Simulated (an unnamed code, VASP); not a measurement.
**Cross-check of TiS2 between VASP and the unnamed code**

Wanted: the spread between two codes on one cell, functional and k mesh. The cell is taken from a series of runs on this material, whose earlier steps may have relaxed, scaled, displaced or heated it; both programs get it as it stands.

Main program and level: unnamed code; plane waves, with VASP 6.6.1 beside it; PBEsol with D3(BJ).

### Step 1. The starting structure

Symmetry: P-3m1, No. 164, trigonal system. The conventional cell has a = 3.196 Å, b = 3.196 Å, c = 5.120 Å, α = 90.00°, β = 90.00°, γ = 120.00°. Nearest to S lie 3 Ti at 2.35 Å. Nearest to Ti lie 6 S at 2.35 Å. Farther neighbours and most contacts between anions are not listed.

### Step 2. The unnamed code: zone-centre phonons, PBEsol with D3(BJ)

The unnamed code runs on its PAW soft_1 files.

Second derivatives magnify differences that forces hide, and they need a tight electronic threshold.

Input file input.yaml:

```yaml
crystal:
  lattice:
    - [3.1957844496, 0.0, 0.0]
    - [-1.5978922248, 2.7676305184, 0.0]
    - [0.0, 0.0, 5.1203331083]
  atoms:
    - { symbol: S, position: [0.3333333333, 0.6666666667, 0.2838860533] }
    - { symbol: S, position: [0.6666666667, 0.3333333333, 0.7161139467] }
    - { symbol: Ti, position: [0.0, 0.0, 0.0] }
kpoints:
  mp_grid: { grid: [15, 15, 8] }
hamiltonian:
  xc: pbesol
  dispersion: d3bj
  pseudopotentials: { kind: paw, paw: { folder: soft_1 }, xc_functional: pbe }
scf:
  occupations: { method: methfessel_paxton, width: 0.2 }
output:
  eigenvalues: true
phonons:
  method: dfpt
```

Run with:

```bash
> dft run input.yaml --threads 4 --pin off --max-ram 10240MiB --backend cpu --events-out ev --progress --plain --runs-dir out
```

Numbers of over 12 decimals in the logs are rounded to 6 here.

Output:

```text
Engine: dft, aarch64-unknown-linux-gnu
Pseudopotentials: kind: paw
Pseudopotential: S, paw, valence charge 6, recommended cutoff 420 eV (normal), soft_1/S.paw
Pseudopotential: Ti, paw, valence charge 12, recommended cutoff 420 eV (normal), soft_1/Ti.paw
Functional definition: PBEsol
  exchange = pbesol_x
  correlation = pbesol_c
Crystal: 3 atoms, lattice volume = 45.288 Å³
Basis set: ecut = 420 eV, 905 PW (Γ), exchange–correlation on 48×48×72 points (8 copies of the dense FFT grid, shifted against one another)
Bands: 16, of which v1, the nominal top of the filled ones, is band 12 counted from 1 (11 counted from 0)
Symmetry: 12 space group operations
k-points: 488 of 1800 (irreducible under 2 space group operations, time reversal used)
Non-local potential: S, projectors of the file, l = 0: 2, l = 1: 2, l = 2: 1
Non-local potential: Ti, projectors of the file, l = 0: 3, l = 1: 2, l = 2: 3, l = 3: 1
PAW form: soft (Blöchl's): semilocal exchange-correlation on the pseudo side does not see the compensation charge
PAW frozen core: S, regenerated for the run's functional, and the local potential with it (the file was generated under x = pbe(κ = 0.804, μ = 0.219515), c = pbe(β = 0.066725))
PAW frozen core: Ti, regenerated for the run's functional, and the local potential with it (the file was generated under x = pbe(κ = 0.804, μ = 0.219515), c = pbe(β = 0.066725))
PAW one-centre angular grid: S, 110 points (default); XC on 64 Gauss nodes
PAW one-centre angular grid: Ti, 590 points (default); XC on 64 Gauss nodes
Initial density: superposition of atomic densities (chi_scale 0.1, normalization cell, long waves kept (reshape's long-wave potential 0.03 eV rms))
Initial wavefunctions: pseudopotential atomic-orbital guess
Functional: x = pbesol(κ = 0.804, μ = 0.123457), c = pbesol(β = 0.046)
SCF iter   1: F=—  HF=-4251.679368 eV  |F-HF|=—  |Δ(HF+E_count)|=         —  Δρ=1.33e-1  dr2=2.41e1  ethr=3.10e-3  ⟨swp⟩=5.3  Hψ=42041  notcnv=0
preconditioner: auto → Kerker (q_TF=auto, 2.454 Å⁻¹)  [metal: Δε(μ)=0.019 eV  Ē_g=7.095 eV  σ=0.200 eV  W_gap=0.08  n_scr=10 (ndim 8)  ℏωp=22.1 eV  f_vac=0.000  D(μ)=1.04/eV (n_scr^D=2)]
SCF iter   2: F=—  HF=-4249.804228 eV  |F-HF|=—  |Δ(HF+E_count)|=    1.88e0  S|Δr|=    0.00e0  Δρ=6.89e-2  dr2=7.83e0  ethr=3.10e-3  ⟨swp⟩=2.9  Hψ=14974  notcnv=0
SCF iter   3: F=—  HF=-4248.770338 eV  |F-HF|=—  |Δ(HF+E_count)|=    1.03e0  S|Δr|=    0.00e0  Δρ=1.40e-2  dr2=2.41e-1  ethr=3.10e-3  ⟨swp⟩=3.8  Hψ=15035  notcnv=0  defer=15
SCF iter   4: F=—  HF=-4248.732490 eV  |F-HF|=—  |Δ(HF+E_count)|=   3.78e-2  S|Δr|=    0.00e0  Δρ=3.97e-3  dr2=7.83e-3  ethr=1.01e-3  ⟨swp⟩=1.9  Hψ=12077  notcnv=0
SCF iter   5: F=—  HF=-4248.731080 eV  |F-HF|=—  |Δ(HF+E_count)|=   1.41e-3  S|Δr|=    0.00e0  Δρ=1.52e-3  dr2=1.32e-3  ethr=3.26e-5  ⟨swp⟩=2.2  Hψ=11178  notcnv=0
SCF iter   6: F=—  HF=-4248.731061 eV  |F-HF|=—  |Δ(HF+E_count)|=   1.89e-5  S|Δr|=    0.00e0  Δρ=4.20e-4  dr2=1.09e-4  ethr=5.50e-6  ⟨swp⟩=2.5  Hψ=11576  notcnv=0
SCF iter   7: F=—  HF=-4248.731056 eV  |F-HF|=—  |Δ(HF+E_count)|=   5.63e-6  S|Δr|=    0.00e0  Δρ=6.64e-5  dr2=2.77e-6  ethr=4.55e-7  ⟨swp⟩=2.8  Hψ=13440  notcnv=0
SCF iter   8: F=—  HF=-4248.731056 eV  |F-HF|=—  |Δ(HF+E_count)|=   1.11e-7  S|Δr|=    0.00e0  Δρ=1.07e-5  dr2=5.38e-8  ethr=1.16e-8  ⟨swp⟩=2.4  Hψ=10904  notcnv=0
SCF iter   9: F=—  HF=-4248.731056 eV  |F-HF|=—  |Δ(HF+E_count)|=   1.66e-8  S|Δr|=    0.00e0  Δρ=3.94e-6  dr2=7.57e-9  ethr=2.24e-10  ⟨swp⟩=2.8  Hψ=13859  notcnv=0
SCF iter  10: F=—  HF=-4248.731056 eV  |F-HF|=—  |Δ(HF+E_count)|=  3.79e-10  S|Δr|=    0.00e0  Δρ=3.97e-7  dr2=7.12e-11  ethr=3.16e-11  ⟨swp⟩=2.6  Hψ=12691  notcnv=0
SCF iter  11: F=-4248.731056 eV  HF=-4248.731056 eV  |F-HF|=2.73e-12  |Δ(HF+E_count)|=  2.91e-11  S|Δr|=    0.00e0  Δρ=7.25e-8  dr2=1.56e-12  ethr=1.00e-12  ⟨swp⟩=8.3  Hψ=47235  notcnv=0
SCF 1 converged in 11 iterations: F = -4248.731056 eV  dr2 = 1.56e-12
  greatest PAW one-centre occupation: 0.998 electrons in one spin orbital (limit 2), on the Ti atom at site 2 (counted from 0), in its partial waves of l = 0
DFPT response loops at Γ: preconditioner auto → Kerker (q_TF=auto, 2.454 Å⁻¹) (partly filled bands, converged f_vac=0.000); β = 1.00, the filter's whole step (`scf.mixing.beta` (0.50) is not read by the response loops under this deck's `scf.mixing.preconditioner`; to damp them name `kerker` or `kerker_dos`, under which they read `scf.mixing.beta`, and type it under 1.00, their step now; both keys bind the ground state too); Broyden in place of MSR1
SCF converged after 11 iterations
Stability not checked: this state was not tested for a lower state beside it, because cold or Methfessel-Paxton smearing, or corrected tetrahedra, fill the levels in a way that the test cannot read (fill_not_monotonic; see scf.lower_state_search)
Free energy (F): -4248.731056 eV
Harris-Foulkes:  -4248.731056 eV  (|F-HF|=2.73e-12)
Internal energy: -4248.729786 eV  (E = F + TS)
E sigma→0 (E₀):  -4248.730738 eV
Entropy (-TS):   -0.001269 eV (-0.423 meV/atom)
Fermi energy:    11.280689 eV
--- Per-component energies (eV) ---
  E_band       = -132.758530
  E_kinetic    = 498.370393
  E_local      = -1301.979228  (includes V_loc(G=0)·N_el)
  E_nonlocal   = 131.345358
  E_hartree    = 523.408390
  E_xc         = -294.857061
  E_vxc        = -314.950019  (∫ρ·V_xc dr)
  E_paw        = -2201.615553  (= ΣΔE_a)
  E_vpaw       = -192.361737  (= ΣTr[D̂ρ^β])
  E_aug_tail   = -0.000077  (compensation charges beyond the density's cutoff)
  E_ewald      = -1602.390473
  E_disp       = -1.274818  (pairwise vdW)
  E_core_change = 0.263283  (= ΣΔE_core)
  E_smearing   = -0.001269  (= −TS)
  E_closure    = 0.000000  (closes the sum)
  Σ components = -4248.731056   (vs F -4248.731056, Δ=0.00e0)
--- Band table (eV; the first three rows and the last of 488) ---
  k-point 0: bands = [... 8 lower, 8.5794, 11.8833, 11.8833, 12.0362, 12.0874, 12.0874, 12.2424, 14.7473]
  k-point 1: bands = [... 8 lower, 8.6026, 11.2461, 11.7617, 11.7617, 12.0834, 12.0834, 12.7496, 14.9097]
  k-point 2: bands = [... 8 lower, 8.6620, 10.1485, 11.5119, 11.5119, 12.0553, 12.0553, 13.0861, 15.2886]
  k-point 487: bands = [... 8 lower, 7.2526, 7.9296, 8.4824, 9.3582, 12.5402, 13.3574, 13.8529, 14.8643]
--- Phonons (Γ-DFPT): 4 representative perturbations + reference, on 488 of 1800 k-points (Σ response iterations 12) ---
  k mesh reduced under 2 symmetry operations, with k and −k counted as one. Each operation leaves every solved perturbation unchanged. A smaller set is not used because it would not reduce the number of displacements times k-points to solve
  ASR residual: 1.627e-5 → 0.000e0 eV/Å²; symmetrization residual: 5.186e-6 eV/Å²
  pairwise dispersion correction: d3bj (s6 = 1.0, s8 = 2.9491, a1 = 0.4466, a2_bohr = 6.1742), with the weights of each atom's references fixed at the reference crystal's, and the forces and stress that the weights' published response gives there kept as a pressure on the atom's counted neighbours (hamiltonian.dispersion)
  ASR residual per site (eV/Å²): 1.29e-5 1.29e-5 1.63e-5
  Γ frequencies (cm⁻¹): 0.00 0.00 0.00 248.53 248.53 263.03 263.03 389.16 450.13
  non-analytic LO–TO correction: not included (Born effective charges unavailable; polar crystals: no LO–TO splitting at Γ)
```

Elapsed: 39 s, on 4 threads of Arm Neoverse V1, shared host; peak memory 1.3 GiB.

(Continued in part 2 of 2.)

[Lines on the potential files, build, host, timing and source positions are cut from VASP's logs without a mark.]

[Logs are printed without paths, hosts, clocks, repeated set-up lines and the standing remarks that a program may print on its own settings, such as how far it seeks lower states.]

[Hosts, paths, dates, database ids (printed as entryN), source tags and the programs' standing remarks are cut or masked in the printed files.]

[VASP runs that did not converge can be left out without a line of their own.]
